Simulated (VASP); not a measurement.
# HfV2 (Fd-3m) in VASP: a series of runs

Runs on HfV2. Level: PBEsol. Tasks: single point, relaxation of cell and atoms.

All numbers are computed with VASP 6.6.1; they aren't measurements. Logs are shortened: lines on timing, memory, paths and dates and some standing lists are left out, and cuts for length are marked.

### Step 1. The cell of the first run

The structure is cubic, space group Fd-3m (No. 227). The conventional cell has a = 7.359 Å, b = 7.359 Å, c = 7.359 Å, α = 90.00°, β = 90.00°, γ = 90.00°. Within 4.0 Å of Hf (site symmetry -43m) lie 12 V at 3.05 Å and 4 Hf at 3.19 Å. Within 3.4 Å of V (site symmetry -3m) lie 6 V at 2.60 Å and 6 Hf at 3.05 Å.

### Step 2. Single point, PBEsol (16.61 Å³/atom)

Input file INCAR:

```
PREC     = Accurate       # precision mode
ENCUT    = 520            # plane-wave cutoff, eV
EDIFF    = 1E-6           # SCF threshold, eV
ISMEAR   = 0              # smearing method
SIGMA    = 0.1            # smearing width, eV
LREAL    = False          # projectors in reciprocal space
LASPH    = True           # aspherical terms in the spheres
NELM     = 60             # most SCF steps
ALGO     = Fast           # electronic algorithm
ISIF     = 2              # what is computed and relaxed
LWAVE    = False          # write WAVECAR
LCHARG   = True           # write CHGCAR
GGA      = PS             # functional
LELF     = True           # ELF
LVHAR    = True         
NBANDS   = 45             # bands
```

Input file KPOINTS:

```
regular mesh
0
Gamma
  8 8 8
```

Input file POSCAR:

```
HfV2
1.0
    0.0000000000      3.6797170658      3.6797170658
    3.6797170658      0.0000000000      3.6797170658
    3.6797170658      3.6797170658      0.0000000000
Hf V
2 4
Direct
    0.5000000000      0.5000000000      0.5000000000
    0.7500000000      0.7500000000      0.7500000000
    0.1250000000      0.1250000000      0.1250000000
    0.6250000000      0.1250000000      0.1250000000
    0.1250000000      0.1250000000      0.6250000000
    0.1250000000      0.6250000000      0.1250000000
```

Potentials or basis: VASP PAW PBE potentials, release 64 (Hf_pv, V_sv).

Command:

```
> cat potpaw_PBE.64/Hf_pv/POTCAR potpaw_PBE.64/V_sv/POTCAR > POTCAR
> mpirun -np 1 vasp_std > vasp.out
```

OUTCAR:

```text
PREC = Accurate
   ENCUT = 520
   EDIFF = 1E-6
   ISMEAR = 0
   LREAL = False
   LASPH = True
   NELM = 60
   ISIF = 2
   GGA = PS

 ion  position               nearest neighbor table
   1  0.500  0.500  0.500-   3 3.05   5 3.05   6 3.05   3 3.05   4 3.05   5 3.05   3 3.05   4 3.05
                             6 3.05   4 3.05   5 3.05   6 3.05   2 3.19   2 3.19   2 3.19   2 3.19
   2  0.750  0.750  0.750-   4 3.05   5 3.05   6 3.05   3 3.05   4 3.05   6 3.05   3 3.05   4 3.05
                             5 3.05   3 3.05   5 3.05   6 3.05   1 3.19   1 3.19   1 3.19   1 3.19
   3  0.125  0.125  0.125-   4 2.60   5 2.60   6 2.60   5 2.60   6 2.60   4 2.60   1 3.05   2 3.05
                             1 3.05   2 3.05   1 3.05   2 3.05
   4  0.625  0.125  0.125-   3 2.60   5 2.60   6 2.60   3 2.60   5 2.60   6 2.60   2 3.05   1 3.05
                             1 3.05   2 3.05   2 3.05   1 3.05
   5  0.125  0.125  0.625-   3 2.60   3 2.60   4 2.60   6 2.60   6 2.60   4 2.60   1 3.05   2 3.05
                             1 3.05   2 3.05   1 3.05   2 3.05
   6  0.125  0.625  0.125-   3 2.60   5 2.60   3 2.60   4 2.60   5 2.60   4 2.60   2 3.05   1 3.05
                             2 3.05   2 3.05   1 3.05   1 3.05

  LATTYP: Found a face centered cubic cell.
 ALAT       =     7.3594341316

  Lattice vectors:

 A1 = (   0.0000000000,   3.6797170658,   3.6797170658)
 A2 = (   3.6797170658,   0.0000000000,   3.6797170658)
 A3 = (   3.6797170658,   3.6797170658,   0.0000000000)

Analysis of symmetry for initial positions (statically):
=====================================================================
 Subroutine PRICEL returns:
 Original cell was already a primitive cell.

 Routine SETGRP: Setting up the symmetry group for a
 face centered cubic supercell.

 Subroutine GETGRP returns: Found 48 space group operations
 (whereof 24 operations were pure point group operations)
 out of a pool of 48 trial point group operations.

The static configuration has the point symmetry T_d .
 The point group associated with its full space group is O_h .

Analysis of symmetry for dynamics (positions and initial velocities):
=====================================================================
 Subroutine PRICEL returns:
 Original cell was already a primitive cell.

 Routine SETGRP: Setting up the symmetry group for a
 face centered cubic supercell.

 Subroutine GETGRP returns: Found 48 space group operations
 (whereof 24 operations were pure point group operations)
 out of a pool of 48 trial point group operations.

The dynamic configuration has the point symmetry T_d .
 The point group associated with its full space group is O_h .

 Subroutine INISYM returns: Found 48 space group operations
 (whereof 24 operations are pure point group operations),
 and found     1 'primitive' translations

----------------------------------------------------------------------------------------

                                     Primitive cell

  volume of cell :      99.6491

  direct lattice vectors                    reciprocal lattice vectors
     0.000000000  3.679717066  3.679717066    -0.135880012  0.135880012  0.135880012
     3.679717066  0.000000000  3.679717066     0.135880012 -0.135880012  0.135880012
     3.679717066  3.679717066  0.000000000     0.135880012  0.135880012 -0.135880012

  length of vectors
     5.203905780  5.203905780  5.203905780     0.235351085  0.235351085  0.235351085

  position of ions in fractional coordinates (direct lattice)
     0.500000000  0.500000000  0.500000000
     0.750000000  0.750000000  0.750000000
     0.125000000  0.125000000  0.125000000
     0.625000000  0.125000000  0.125000000
     0.125000000  0.125000000  0.625000000
     0.125000000  0.625000000  0.125000000

  ion indices of the primitive-cell ions
   primitive index   ion index
                 1           1
                 2           2
                 3           3
                 4           4
                 5           5
                 6           6

----------------------------------------------------------------------------------------

 KPOINTS: regular mesh

Automatic generation of k-mesh.
 Grid dimensions read from file:
 generate k-points for:    8    8    8

 Generating k-lattice:

  Cartesian coordinates                     Fractional coordinates (reciprocal lattice)
    -0.016985002  0.016985002  0.016985002     0.125000000  0.000000000  0.000000000
     0.016985002 -0.016985002  0.016985002     0.000000000  0.125000000  0.000000000
     0.016985002  0.016985002 -0.016985002     0.000000000  0.000000000  0.125000000

  Length of vectors
     0.029418886  0.029418886  0.029418886

  Shift w.r.t. Gamma in fractional coordinates (k-lattice)
     0.000000000  0.000000000  0.000000000

 Subroutine IBZKPT returns following result:
 ===========================================

 Found     29 irreducible k-points:

 Following reciprocal coordinates:
            Coordinates               Weight
  0.000000  0.000000  0.000000      1.000000
  0.125000  0.000000  0.000000      8.000000
  0.250000  0.000000  0.000000      8.000000
  0.375000  0.000000  0.000000      8.000000
  0.500000  0.000000  0.000000      4.000000
  0.125000  0.125000  0.000000      6.000000
[... 16 lines left out ...]
  0.500000  0.250000  0.125000     48.000000
 -0.375000  0.250000  0.125000     24.000000
 [... further k-points ...]
   k-points           NKPTS =     29   k-points in BZ     NKDIM =     29   number of bands    NBANDS=     45
   number of dos      NEDOS =    301   number of ions     NIONS =      6
   total plane-waves  NPLWV =  64000
   dimension x,y,z NGX =    40 NGY =   40 NGZ =   40
   dimension x,y,z NGXF=    80 NGYF=   80 NGZF=   80
   ions per type =               2   4
   NGX,Y,Z   is equivalent  to a cutoff of  12.78, 12.78, 12.78 a.u.
   NGXF,Y,Z  is equivalent  to a cutoff of  25.56, 25.56, 25.56 a.u.
 SYSTEM =  unknown system
   PREC   = accura    normal or accurate (medium, high low for compatibility)
   ISTART =      0    job   : 0-new  1-cont  2-samecut
   ICHARG =      2    charge: 1-file 2-atom 10-const
   ISPIN  =      1    spin polarized calculation?
   LNONCOLLINEAR =      F non collinear calculations
   LSORBIT =      F    spin-orbit coupling
   LASPH  =      T    aspherical Exc in radial PAW
   ENCUT  =  520.0 eV  38.22 Ry    6.18 a.u.   9.68  9.68  9.68*2*pi/ulx,y,z
   NELM   =     60;   NELMIN=  2; NELMDL= -5     # of ELM steps
   EDIFF  = 0.1E-05   stopping-criterion for ELM
   LREAL  =      F    real-space projection
   EDIFFG = 0.1E-04   stopping-criterion for IOM
   NSW    =      0    number of steps for IOM
   IBRION =     -1    ionic relax: 0-MD 1-quasi-New 2-CG
   NFREE  =      0    steps in history (QN), initial steepest desc. (CG)
   ISIF   =      2    stress and relaxation
   ISYM   =      2    0-nonsym 1-usesym 2-fastsym
   POTIM  = 0.5000    time-step for ionic-motion
   TEBEG  =    0.0;   TEEND  =   0.0 temperature during run
   PSTRESS=    0.0 pullay stress
   NELECT =      72.0000    total number of electrons
   NUPDOWN=      -1.0000    fix difference up-down
   EMIN   =  10.00;   EMAX   =-10.00  energy-range for DOS
   EFERMI =   0.00;   METHOD = LEGACY
   ISMEAR =     0;   SIGMA  =   0.10  broadening in eV -4-tet -1-fermi 0-gaus
   EFERMI_NEDOS =   21; number of points for ismear=-14 and -15
   IALGO  =     68    algorithm
   IMIX   =      4    mixing-type and parameters
     AMIX     =   0.40;   BMIX     =  1.00
     AMIX_MAG =   1.60;   BMIX_MAG =  1.00
  volume/ion in A,a.u.               =      16.61       112.08
  Fermi-wavevector in a.u.,A,eV,Ry     =   1.469021  2.776047 29.361668  2.158022
  Thomas-Fermi vector in A             =   2.584448
   LORBIT       =      0    0 simple, 1 ext, 2 COOP (PROOUT), +10 PAW based schemes
   GGA     = PS    functional components
   LHFCALC =     F    Hartree Fock is set to
   AEXX    =    0.0000 exact exchange contribution
   IVDW    =     0    specifies the selected vdW correction
   LEPSILON=     F    determine dielectric tensor
   LRPA    =     F    only Hartree local field effects (RPA)
 non-spin polarized calculation
 RMM-DIIS sequential band-by-band and
 Gauss-broadening in eV      SIGMA  =   0.10
  energy-cutoff  :      520.00
  volume of cell :       99.65
 maximum number of plane-waves:      2733
   NGX = 19   NGY = 19   NGZ = 19

 number of electron      71.9999967 magnetization

 Free energy of the ion-electron system (eV)
  ---------------------------------------------------
  ext. energy  EPLUGINS =         0.00000000
  ---------------------------------------------------
  free energy    TOTEN  =       -59.24292098 eV

  energy without entropy =      -59.16418490  energy(sigma->0) =      -59.20355294

 E-fermi :   6.8890     XC(G=0): -12.2555

 val. band max:        6.8839244846   @ k =  -0.3750   0.2500   0.1250
 cond. band min:       6.8944433964   @ k =   0.3750   0.2500   0.0000
 fundamental gap:      0.0105189117
 Fermi energy:         6.8889521091

 k-point     1 :       0.0000    0.0000    0.0000
  band No.  band energies     occupation
      1     -56.3513      2.00000
      2     -56.1840      2.00000
      3     -56.1840      2.00000
      4     -56.1840      2.00000
      5     -30.8314      2.00000
      6     -30.4543      2.00000
[... 37 lines left out ...]
     44       9.0845      0.00000
     45       9.3353      0.00000

 k-point     2 :       0.1250    0.0000    0.0000
  band No.  band energies     occupation
      1     -56.3466      2.00000
      2     -56.1888      2.00000
      3     -56.1840      2.00000
      4     -56.1840      2.00000
      5     -30.8086      2.00000
      6     -30.4473      2.00000
[... 37 lines left out ...]
     44       9.1227      0.00000
     45       9.1251      0.00000

 k-point     3 :       0.2500    0.0000    0.0000
  band No.  band energies     occupation
      1     -56.3340      2.00000
      2     -56.2018      2.00000
      3     -56.1840      2.00000
      4     -56.1840      2.00000
      5     -30.7509      2.00000
      6     -30.4211      2.00000
[... 37 lines left out ...]
     44       9.0472      0.00000
     45       9.2314      0.00000

 k-point     4 :       0.3750    0.0000    0.0000
  band No.  band energies     occupation
      1     -56.3182      2.00000
      2     -56.2180      2.00000
      3     -56.1841      2.00000
      4     -56.1841      2.00000
      5     -30.6914      2.00000
      6     -30.4040      2.00000
[... 901 lines left out ...]
     44       9.2656      0.00000
     45       9.3981      0.00000

 k-point    23 :       0.5000    0.2500    0.1250
  band No.  band energies     occupation
      1     -56.3068      2.00000
      2     -56.2295      2.00000
      3     -56.1841      2.00000
      4     -56.1841      2.00000
      5     -30.6330      2.00000
      6     -30.4147      2.00000
[... 37 lines left out ...]
     44       9.3709      0.00000
     45       9.4715      0.00000

 k-point    24 :      -0.3750    0.2500    0.1250
  band No.  band energies     occupation
      1     -56.2978      2.00000
      2     -56.2387      2.00000
      3     -56.1841      2.00000
      4     -56.1841      2.00000
      5     -30.6049      2.00000
      6     -30.3985      2.00000
[... 37 lines left out ...]
     44       9.4255      0.00000
     45       9.5944      0.00000

 [... further k-points ...]

------------------------ aborting loop because EDIFF is reached ----------------------------------------

  FORCE on cell =-STRESS in cart. coord.  units (eV):
  Direction    XX          YY          ZZ          XY          YZ          ZX
  --------------------------------------------------------------------------------------
  -------------------------------------------------------------------------------------
  Total       -5.1225442     -5.1225442     -5.1225442     -0.0000000      0.0000000     -0.0000000
  in kB      -82.3612665    -82.3612665    -82.3612665     -0.0000000      0.0000000     -0.0000000
  external PRESSURE =     -82.3612665 kB  Pullay stress =       0.0000000 kB

 VOLUME and BASIS-vectors are now :
 -----------------------------------------------------------------------------
  energy-cutoff  :      520.00
  volume of cell :       99.65
      direct lattice vectors                 reciprocal lattice vectors
     0.000000000  3.679717066  3.679717066    -0.135880012  0.135880012  0.135880012
     3.679717066  0.000000000  3.679717066     0.135880012 -0.135880012  0.135880012
     3.679717066  3.679717066  0.000000000     0.135880012  0.135880012 -0.135880012

 POSITION                                       TOTAL-FORCE (eV/Angst)
 -----------------------------------------------------------------------------------
      3.67972      3.67972      3.67972         0.000000      0.000000      0.000000
      5.51958      5.51958      5.51958        -0.000000     -0.000000     -0.000000
      0.91993      0.91993      0.91993        -0.000000     -0.000000      0.000000
      0.91993      2.75979      2.75979        -0.000000     -0.000000      0.000000
      2.75979      2.75979      0.91993        -0.000000     -0.000000      0.000000
      2.75979      0.91993      2.75979        -0.000000     -0.000000      0.000000
 -----------------------------------------------------------------------------------
    total drift:                                0.000000      0.000000      0.000000

  FREE ENERGIE OF THE ION-ELECTRON SYSTEM (eV)
  ---------------------------------------------------
  free  energy   TOTEN  =       -59.2429209800 eV

  energy  without entropy=      -59.1641849033  energy(sigma->0) =      -59.20355294
```

It took 4 min on 1 thread of Intel Xeon Platinum 8259CL at 2.50GHz (Skylake/Cascade Lake), shared host; peak memory 0.3 GiB.

What came out:

| Property | Result |
| --- | --- |
| Free energy | -59.2429 eV |
| Pressure | -8.2 GPa |
| Band gap on the k mesh | zero (bands 36 and 37 overlap by 0.63 eV) |

Caveat: the cell is stretched beyond the rest volume of this level; the PAW data sets were made with another functional, which shifts forces and pressure a little; spin-orbit coupling is left out, which moves the levels of the heavy elements.

### Step 3. Relaxation of cell and atoms, PBEsol

This run uses another cell than the first one, of 15.68 Å³/atom.

Input file INCAR:

```
PREC = Accurate
ENCUT = 600
EDIFF = 1E-7
ISMEAR = 0
SIGMA = 0.1
LREAL = F
LASPH = T
NELM = 60
ALGO = Fast
ISIF = 3
LWAVE = F
LCHARG = F
GGA = PS
IBRION = 2
NSW = 100
EDIFFG = -0.005
```

Input file KPOINTS:

```
Automatic mesh
0
Gamma
  8 8 8
```

Changes to POSCAR since step 2:

```diff
@@ -2,5 +2,5 @@
 1.0
-    0.0000000000      3.6797170658      3.6797170658
-    3.6797170658      0.0000000000      3.6797170658
-    3.6797170658      3.6797170658      0.0000000000
+    0.0000000000      3.6102162544      3.6102162544
+    3.6102162544      0.0000000000      3.6102162544
+    3.6102162544      3.6102162544      0.0000000000
 Hf V
```

Potentials or basis: VASP PAW PBE potentials, release 64 (Hf_pv, V_sv).

Command:

```
> cat potpaw_PBE.64/Hf_pv/POTCAR potpaw_PBE.64/V_sv/POTCAR > POTCAR
> mpirun -np 1 vasp_std > vasp.out
```

It took 11 min on 1 thread of Intel Xeon Platinum 8259CL at 2.50GHz (Skylake/Cascade Lake), shared host; peak memory 0.33 GiB.

Results (log left out):

```
Free energy                           : -59.3959 eV
Relaxed volume                        : 15.65 Å³/atom
Relaxed cell                          : a = 5.102 Å, b = 5.102 Å, c = 5.102 Å, α = 60.00°, β = 60.00°, γ = 60.00°
Space group after relaxing (to 0.1 Å) : Fd-3m (No. 227)
Energy gained by relaxing             : 0.0 meV/atom
Ionic steps                           : 3
Pressure after relaxing               : 0.0 GPa
Band gap on the k mesh                : zero (bands 36 and 37 overlap by 0.76 eV)
```

The path:
| step | energy change (eV) | largest force (eV/Å) | pressure (GPa) | volume (Å³) |
| --- | --- | --- | --- | --- |
| 1 | 0.0000 | 0.0000 | -0.31 | 94.11 |
| 2 | 0.0001 | 0.0000 | 0.38 | 93.69 |
| 3 | -0.0002 | 0.0000 | 0.02 | 93.92 |

Final structure:
```
Hf V
1.0
     0.00000    3.60775    3.60775
     3.60775    0.00000    3.60775
     3.60775    3.60775    0.00000
Hf V
2 4
Direct
  0.50000 0.50000 0.50000
  0.75000 0.75000 0.75000
  0.12500 0.12500 0.12500
  0.62500 0.12500 0.12500
  0.12500 0.12500 0.62500
  0.12500 0.62500 0.12500
```

Levels at points of the mesh, in eV from the Fermi level:
```tsv
k point	band 33	band 34	band 35	band 36	band 37	band 38	band 39	band 40
(0.00, 0.00, 0.00)	-0.35	-0.35	0.51	0.51	0.51	1.71	1.71	1.71
(0.50, 0.00, 0.00)	-0.32	-0.30	-0.30	0.05	0.06	0.06	2.11	2.11
(0.50, 0.50, 0.00)	-0.39	-0.39	-0.39	-0.39	-0.06	-0.06	0.63	0.63
```

Caveat: the PAW data sets were made with another functional, which shifts forces and pressure a little; spin-orbit coupling is left out, which moves the levels of the heavy elements.
